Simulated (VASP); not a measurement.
# Tl2GaAs3 (I-4m2) in VASP: a series of runs

Runs on Tl2GaAs3. Level: PBEsol. Tasks: single point.

All numbers are computed with VASP 6.6.1; they aren't measurements. Logs are shortened: lines on timing, memory, paths and dates and some standing lists are left out, and cuts for length are marked.

## Step 1: The cell of the first run

It takes space group I-4m2 (No. 119, tetragonal). The conventional cell has a = 4.249 Å, b = 4.249 Å, c = 18.301 Å, α = 90.00°, β = 90.00°, γ = 90.00°. Within 3.5 Å of Tl (site symmetry 2mm) lie 4 As at 2.67 to 2.68 Å. Within 3.3 Å of Ga (site symmetry -4m2) lie 4 As at 2.50 Å. Within 3.5 Å of As (site symmetry -4m2) lie 4 Tl at 2.67 Å. As (site symmetry 2mm) has 2 Ga at 2.50 Å and 2 Tl at 2.68 Å within 3.3 Å.

## Step 2: Single point, PBEsol

Input file INCAR:

```
PREC     = Accurate       # precision mode
ENCUT    = 500            # plane-wave cutoff, eV
EDIFF    = 1E-6           # SCF threshold, eV
ISMEAR   = 0              # smearing method
SIGMA    = 0.1            # smearing width, eV
LREAL    = False          # projectors in reciprocal space
LASPH    = True           # aspherical terms in the spheres
NELM     = 120            # most SCF steps
ALGO     = Normal         # electronic algorithm
ISIF     = 2              # what is computed and relaxed
LWAVE    = False          # write WAVECAR
LCHARG   = False          # write CHGCAR
GGA      = PS             # functional
NBANDS   = 36             # bands
GGA_COMPAT= False
```

Input file KPOINTS:

```
Automatic mesh
0
Gamma
  12 12 12
```

Input file POSCAR:

```
Tl2GaAs3
1.0
   -2.1245323749      2.1245323749      9.1506815297
    2.1245323749     -2.1245323749      9.1506815297
    2.1245323749      2.1245323749     -9.1506815297
Tl Ga As
2 1 3
Direct
    0.3384782159      0.3384782159      0.0000000000
    0.6615217841      0.6615217841      0.0000000000
    0.0000000000      0.0000000000      0.0000000000
    0.2500000000      0.7500000000      0.5000000000
    0.5721963015      0.0721963015      0.5000000000
    0.9278036985      0.4278036985      0.5000000000
```

Potentials or basis: VASP PAW PBE potentials, release 64 (Tl_d, Ga_d, As).

Command:

```sh
> cat potpaw_PBE.64/Tl_d/POTCAR potpaw_PBE.64/Ga_d/POTCAR potpaw_PBE.64/As/POTCAR > POTCAR
> mpirun -np 1 vasp_std > vasp.out
```

OUTCAR:

```text
PREC = Accurate
   ENCUT = 500
   EDIFF = 1E-6
   ISMEAR = 0
   LREAL = False
   LASPH = True
   NELM = 120
   ISIF = 2
   GGA = PS

 ion  position               nearest neighbor table
   1  0.338  0.338  0.000-   4 2.67   4 2.67   6 2.68   6 2.68
   2  0.662  0.662  0.000-   4 2.67   4 2.67   5 2.68   5 2.68
   3  0.000  0.000  0.000-   6 2.50   5 2.50   5 2.50   6 2.50
   4  0.250  0.750  0.500-   2 2.67   1 2.67   1 2.67   2 2.67
   5  0.572  0.072  0.500-   3 2.50   3 2.50   2 2.68   2 2.68
   6  0.928  0.428  0.500-   3 2.50   3 2.50   1 2.68   1 2.68

  LATTYP: Found a body centered tetragonal cell.
 ALAT       =     4.2490647498
 C/A-ratio  =     4.3071508996

  Lattice vectors:

 A1 = (  -2.1245323749,   2.1245323749,   9.1506815297)
 A2 = (   2.1245323749,  -2.1245323749,   9.1506815297)
 A3 = (   2.1245323749,   2.1245323749,  -9.1506815297)

Analysis of symmetry for initial positions (statically):
=====================================================================
 Subroutine PRICEL returns:
 Original cell was already a primitive cell.

 Routine SETGRP: Setting up the symmetry group for a
 body centered tetragonal supercell.

 Subroutine GETGRP returns: Found  8 space group operations
 (whereof  8 operations were pure point group operations)
 out of a pool of 16 trial point group operations.

The static configuration has the point symmetry D_2d.

Analysis of symmetry for dynamics (positions and initial velocities):
=====================================================================
 Subroutine PRICEL returns:
 Original cell was already a primitive cell.

 Routine SETGRP: Setting up the symmetry group for a
 body centered tetragonal supercell.

 Subroutine GETGRP returns: Found  8 space group operations
 (whereof  8 operations were pure point group operations)
 out of a pool of 16 trial point group operations.

The dynamic configuration has the point symmetry D_2d.

 Subroutine INISYM returns: Found  8 space group operations
 (whereof  8 operations are pure point group operations),
 and found     1 'primitive' translations

----------------------------------------------------------------------------------------

                                     Primitive cell

  volume of cell :     165.2114

  direct lattice vectors                    reciprocal lattice vectors
    -2.124532375  2.124532375  9.150681530     0.000000000  0.235345908  0.054640739
     2.124532375 -2.124532375  9.150681530     0.235345908  0.000000000  0.054640739
     2.124532375  2.124532375 -9.150681530     0.235345908  0.235345908  0.000000000

  length of vectors
     9.631316010  9.631316010  9.631316010     0.241605684  0.241605684  0.332829374

  position of ions in fractional coordinates (direct lattice)
     0.338478216  0.338478216  0.000000000
     0.661521784  0.661521784  0.000000000
     0.000000000  0.000000000  0.000000000
     0.250000000  0.750000000  0.500000000
     0.572196302  0.072196302  0.500000000
     0.927803698  0.427803698  0.500000000

  ion indices of the primitive-cell ions
   primitive index   ion index
                 1           1
                 2           2
                 3           3
                 4           4
                 5           5
                 6           6

----------------------------------------------------------------------------------------

 KPOINTS: Automatic mesh

Automatic generation of k-mesh.
 Grid dimensions read from file:
 generate k-points for:   12   12   12

 Generating k-lattice:

  Cartesian coordinates                     Fractional coordinates (reciprocal lattice)
     0.000000000  0.019612159  0.004553395     0.083333333 -0.000000000  0.000000000
     0.019612159  0.000000000  0.004553395    -0.000000000  0.083333333  0.000000000
     0.019612159  0.019612159  0.000000000     0.000000000  0.000000000  0.083333333

  Length of vectors
     0.020133807  0.020133807  0.027735781

  Shift w.r.t. Gamma in fractional coordinates (k-lattice)
     0.000000000  0.000000000  0.000000000

 Subroutine IBZKPT returns following result:
 ===========================================

 Found    163 irreducible k-points:

 Following reciprocal coordinates:
            Coordinates               Weight
  0.000000  0.000000  0.000000      1.000000
  0.083333 -0.000000  0.000000      8.000000
  0.166667 -0.000000  0.000000      8.000000
  0.250000  0.000000 -0.000000      8.000000
  0.333333  0.000000  0.000000      8.000000
  0.416667  0.000000 -0.000000      8.000000
[... 16 lines left out ...]
  0.500000  0.166667  0.000000     16.000000
 -0.416667  0.166667  0.000000     16.000000
 [... further k-points ...]
   k-points           NKPTS =    163   k-points in BZ     NKDIM =    163   number of bands    NBANDS=     36
   number of dos      NEDOS =    301   number of ions     NIONS =      6
   total plane-waves  NPLWV = 343000
   dimension x,y,z NGX =    70 NGY =   70 NGZ =   70
   dimension x,y,z NGXF=   140 NGYF=  140 NGZF=  140
   ions per type =               2   1   3
   NGX,Y,Z   is equivalent  to a cutoff of  12.08, 12.08, 12.08 a.u.
   NGXF,Y,Z  is equivalent  to a cutoff of  24.17, 24.17, 24.17 a.u.
 SYSTEM =  unknown system
   PREC   = accura    normal or accurate (medium, high low for compatibility)
   ISTART =      0    job   : 0-new  1-cont  2-samecut
   ICHARG =      2    charge: 1-file 2-atom 10-const
   ISPIN  =      1    spin polarized calculation?
   LNONCOLLINEAR =      F non collinear calculations
   LSORBIT =      F    spin-orbit coupling
   LASPH  =      T    aspherical Exc in radial PAW
   ENCUT  =  500.0 eV  36.75 Ry    6.06 a.u.  17.56 17.56 17.56*2*pi/ulx,y,z
   NELM   =    120;   NELMIN=  2; NELMDL= -5     # of ELM steps
   EDIFF  = 0.1E-05   stopping-criterion for ELM
   LREAL  =      F    real-space projection
   EDIFFG = 0.1E-04   stopping-criterion for IOM
   NSW    =      0    number of steps for IOM
   IBRION =     -1    ionic relax: 0-MD 1-quasi-New 2-CG
   NFREE  =      0    steps in history (QN), initial steepest desc. (CG)
   ISIF   =      2    stress and relaxation
   ISYM   =      2    0-nonsym 1-usesym 2-fastsym
   POTIM  = 0.5000    time-step for ionic-motion
   TEBEG  =    0.0;   TEEND  =   0.0 temperature during run
   PSTRESS=    0.0 pullay stress
   NELECT =      54.0000    total number of electrons
   NUPDOWN=      -1.0000    fix difference up-down
   EMIN   =  10.00;   EMAX   =-10.00  energy-range for DOS
   EFERMI =   0.00;   METHOD = LEGACY
   ISMEAR =     0;   SIGMA  =   0.10  broadening in eV -4-tet -1-fermi 0-gaus
   EFERMI_NEDOS =   21; number of points for ismear=-14 and -15
   IALGO  =     38    algorithm
   IMIX   =      4    mixing-type and parameters
     AMIX     =   0.40;   BMIX     =  1.00
     AMIX_MAG =   1.60;   BMIX_MAG =  1.00
  volume/ion in A,a.u.               =      27.54       185.82
  Fermi-wavevector in a.u.,A,eV,Ry     =   1.127698  2.131040 17.302558  1.271702
  Thomas-Fermi vector in A             =   2.264385
   LORBIT       =      0    0 simple, 1 ext, 2 COOP (PROOUT), +10 PAW based schemes
   GGA     = PS    functional components
   LHFCALC =     F    Hartree Fock is set to
   AEXX    =    0.0000 exact exchange contribution
   IVDW    =     0    specifies the selected vdW correction
   LEPSILON=     F    determine dielectric tensor
   LRPA    =     F    only Hartree local field effects (RPA)
 non-spin polarized calculation
 Gauss-broadening in eV      SIGMA  =   0.10
  energy-cutoff  :      500.00
  volume of cell :      165.21
 maximum number of plane-waves:      4220
   NGX = 35   NGY = 35   NGZ = 35

 number of electron      53.9999993 magnetization

 Free energy of the ion-electron system (eV)
  ---------------------------------------------------
  ext. energy  EPLUGINS =         0.00000000
  ---------------------------------------------------
  free energy    TOTEN  =       -23.81207198 eV

  energy without entropy =      -23.81095838  energy(sigma->0) =      -23.81151518

 E-fermi :   3.9490     XC(G=0):  -9.3126

 val. band max:        3.9200020043   @ k =  -0.0833  -0.0833   0.0833
 cond. band min:       3.9531330472   @ k =   0.0000   0.0000   0.0000
 fundamental gap:      0.0331310429
 Fermi energy:         3.9490098882

 k-point     1 :       0.0000    0.0000    0.0000
  band No.  band energies     occupation
      1     -11.1374      2.00000
      2     -11.0833      2.00000
      3     -11.0833      2.00000
      4     -11.0573      2.00000
      5     -11.0133      2.00000
      6      -8.4732      2.00000
[... 28 lines left out ...]
     35       7.6902      0.00000
     36      10.3873      0.00000

 k-point     2 :       0.0833   -0.0000    0.0000
  band No.  band energies     occupation
      1     -11.1364      2.00000
      2     -11.0850      2.00000
      3     -11.0832      2.00000
      4     -11.0565      2.00000
      5     -11.0137      2.00000
      6      -8.4496      2.00000
[... 28 lines left out ...]
     35       7.8918      0.00000
     36      10.0579      0.00000

 k-point     3 :       0.1667   -0.0000    0.0000
  band No.  band energies     occupation
      1     -11.1336      2.00000
      2     -11.0895      2.00000
      3     -11.0830      2.00000
      4     -11.0544      2.00000
      5     -11.0148      2.00000
      6      -8.3935      2.00000
[... 28 lines left out ...]
     35       8.3309      0.00000
     36       9.4526      0.00000

 k-point     4 :       0.2500    0.0000   -0.0000
  band No.  band energies     occupation
      1     -11.1302      2.00000
      2     -11.0951      2.00000
      3     -11.0827      2.00000
      4     -11.0517      2.00000
      5     -11.0162      2.00000
      6      -8.3826      2.00000
[... 28 lines left out ...]
     35       8.6751      0.00000
     36       9.3669      0.00000

 k-point     5 :       0.3333    0.0000    0.0000
  band No.  band energies     occupation
      1     -11.1275      2.00000
      2     -11.1001      2.00000
      3     -11.0824      2.00000
      4     -11.0490      2.00000
      5     -11.0177      2.00000
      6      -8.3923      2.00000
[... 655 lines left out ...]
 k-point    22 :       0.4167    0.1667    0.0000
  band No.  band energies     occupation
      1     -11.1250      2.00000
      2     -11.1075      2.00000
      3     -11.0763      2.00000
      4     -11.0465      2.00000
      5     -11.0207      2.00000
      6      -8.4044      2.00000
[... 28 lines left out ...]
     35       9.2142      0.00000
     36       9.3528      0.00000

 k-point    23 :       0.5000    0.1667    0.0000
  band No.  band energies     occupation
      1     -11.1250      2.00000
      2     -11.1083      2.00000
      3     -11.0758      2.00000
      4     -11.0458      2.00000
      5     -11.0211      2.00000
      6      -8.4079      2.00000
[... 28 lines left out ...]
     35       9.1824      0.00000
     36       9.5298      0.00000

 k-point    24 :      -0.4167    0.1667    0.0000
  band No.  band energies     occupation
      1     -11.1250      2.00000
      2     -11.1075      2.00000
      3     -11.0763      2.00000
      4     -11.0465      2.00000
      5     -11.0207      2.00000
      6      -8.4046      2.00000
[... 28 lines left out ...]
     35       9.2361      0.00000
     36       9.5992      0.00000

 [... further k-points ...]
[... 5 lines left out ...]
  --------------------------------------------------------------------------------------
  -------------------------------------------------------------------------------------
  Total        0.0660480      0.0660480      0.0468198      0.0000000      0.0000000      0.0000000
  in kB        0.6405162      0.6405162      0.4540459      0.0000000      0.0000000      0.0000000
  external PRESSURE =       0.5783594 kB  Pullay stress =       0.0000000 kB

 VOLUME and BASIS-vectors are now :
 -----------------------------------------------------------------------------
  energy-cutoff  :      500.00
  volume of cell :      165.21
      direct lattice vectors                 reciprocal lattice vectors
    -2.124532375  2.124532375  9.150681530     0.000000000  0.235345908  0.054640739
     2.124532375 -2.124532375  9.150681530     0.235345908  0.000000000  0.054640739
     2.124532375  2.124532375 -9.150681530     0.235345908  0.235345908  0.000000000

 POSITION                                       TOTAL-FORCE (eV/Angst)
 -----------------------------------------------------------------------------------
      0.00000      0.00000      6.19461         0.000000     -0.000000      0.000608
      0.00000      0.00000     12.10675         0.000000     -0.000000     -0.000608
      0.00000      0.00000      0.00000         0.000000     -0.000000      0.000000
      2.12453     -0.00000      4.57534         0.000000     -0.000000      0.000000
      0.00000      2.12453      1.32129        -0.000000      0.000000      0.004463
      0.00000      2.12453      7.82939        -0.000000      0.000000     -0.004463
 -----------------------------------------------------------------------------------
    total drift:                                0.000000     -0.000000     -0.000000

  FREE ENERGIE OF THE ION-ELECTRON SYSTEM (eV)
  ---------------------------------------------------
  free  energy   TOTEN  =       -23.8120719848 eV

  energy  without entropy=      -23.8109583832  energy(sigma->0) =      -23.81151518
```

It took 82 min on 1 thread of AMD EPYC 7R13 (Zen 3), shared host; peak memory 1.2 GiB.

Results:

* Free energy: -23.8121 eV
* Pressure: 0.1 GPa
* Largest force: 0.004 eV/Å
* Band gap on the k mesh: zero (bands 27 and 28 overlap by 0.03 eV)

Forces in eV/Å, atoms in the order of the input:
```
Tl   0.000  0.000  0.001
Tl   0.000  0.000 -0.001
Ga   0.000  0.000  0.000
As   0.000  0.000  0.000
As   0.000  0.000  0.004
As   0.000  0.000 -0.004
```

Caveat: the PAW data sets were made with another functional, which shifts forces and pressure a little; spin-orbit coupling is left out, which moves the levels of the heavy elements.

## Step 3: Single point, PBEsol

Input file INCAR:

```
SYSTEM = Tl2GaAs3
ALGO     = Normal         ! electronic algorithm
EDIFF    = 1E-6           ! SCF threshold, eV
ENCUT    = 500            ! plane-wave cutoff, eV
GGA      = PS             ! functional
GGA_COMPAT= .FALSE.      
ISIF     = 2              ! what is computed and relaxed
ISMEAR   = 0              ! smearing method
LASPH    = .TRUE.         ! aspherical terms in the spheres
LCHARG   = .FALSE.        ! write CHGCAR
LREAL    = .FALSE.        ! projectors in reciprocal space
LWAVE    = .FALSE.        ! write WAVECAR
NBANDS   = 66             ! bands
NELM     = 120            ! most SCF steps
PREC     = Accurate       ! precision mode
SIGMA    = 0.1            ! smearing width, eV
```

Input file KPOINTS:

```
k-points
0
G
  6 6 6
  0 0 0
```

Input file POSCAR:

```
Tl2GaAs3
1.0
   -4.2490647498     -4.2490647498      0.0000000000
   -4.2490647498      4.2490647498      0.0000000000
    2.1245323749      2.1245323749     -9.1506815297
Tl Ga As
4 2 6
Direct
    0.1615217842      0.5000000000      0.3230435683
    0.6615217842      0.0000000000      0.3230435683
    0.8384782158      0.5000000000      0.6769564317
    0.3384782158      0.0000000000      0.6769564317
    0.5000000000      0.5000000000      0.0000000000
    1.0000000000      0.0000000000      0.0000000000
    1.0000000000      0.2500000000      0.5000000000
    0.5000000000      0.7500000000      0.5000000000
    0.1778036984      0.7500000000      0.8556073969
    0.6778036984      0.2500000000      0.8556073969
    0.8221963016      0.7500000000      0.1443926031
    0.3221963016      0.2500000000      0.1443926031
```

Potentials or basis: VASP PAW PBE potentials, release 64 (Tl_d, Ga_d, As).

Command:

```sh
> cat potpaw_PBE.64/Tl_d/POTCAR potpaw_PBE.64/Ga_d/POTCAR potpaw_PBE.64/As/POTCAR > POTCAR
> mpirun -np 1 vasp_std > vasp.out
```

It took 38 min on 1 thread of Oxide Virtual Turin-like, shared host; peak memory 0.96 GiB.

It converged, with:

| Quantity | Value |
| --- | --- |
| Free energy | -47.6244 eV |
| Pressure | 0.1 GPa |
| Largest force | 0.006 eV/Å |
| Band gap on the k mesh | zero (filled and empty bands touch) |

Forces on the atoms (eV/Å):
```
Tl   0.000  0.000  0.000
Tl   0.000  0.000  0.000
Tl   0.000  0.000  0.000
Tl   0.000  0.000  0.000
Ga   0.000  0.000  0.000
Ga   0.000  0.000  0.000
As   0.000  0.000  0.000
As   0.000  0.000  0.000
As   0.000  0.000  0.006
As   0.000  0.000  0.006
As   0.000  0.000 -0.006
As   0.000  0.000 -0.006
```

Levels at points of the mesh, in eV from the Fermi level:
```tsv
k point	band 52	band 53	band 54	band 55	band 56	band 57
(0.00, 0.00, 0.00)	-1.40	-0.29	0.03	0.03	1.22	1.33
(0.50, 0.00, 0.00)	-1.46	-1.09	-1.09	1.65	1.65	2.11
(0.00, 0.50, 0.00)	-1.60	-1.33	-1.33	1.57	1.57	2.08
(0.50, 0.50, 0.00)	-0.88	-0.77	-0.77	0.06	0.06	1.38
(0.00, 0.00, 0.50)	-1.04	-0.67	-0.67	0.98	1.22	1.24
(0.00, 0.50, 0.50)	-1.27	-0.97	-0.97	1.72	1.72	2.16
```

Caveat: the PAW data sets were made with another functional, which shifts forces and pressure a little; spin-orbit coupling is left out, which moves the levels of the heavy elements.

The gap in the log of VASP goes by the Fermi energy; the results here count the filled bands.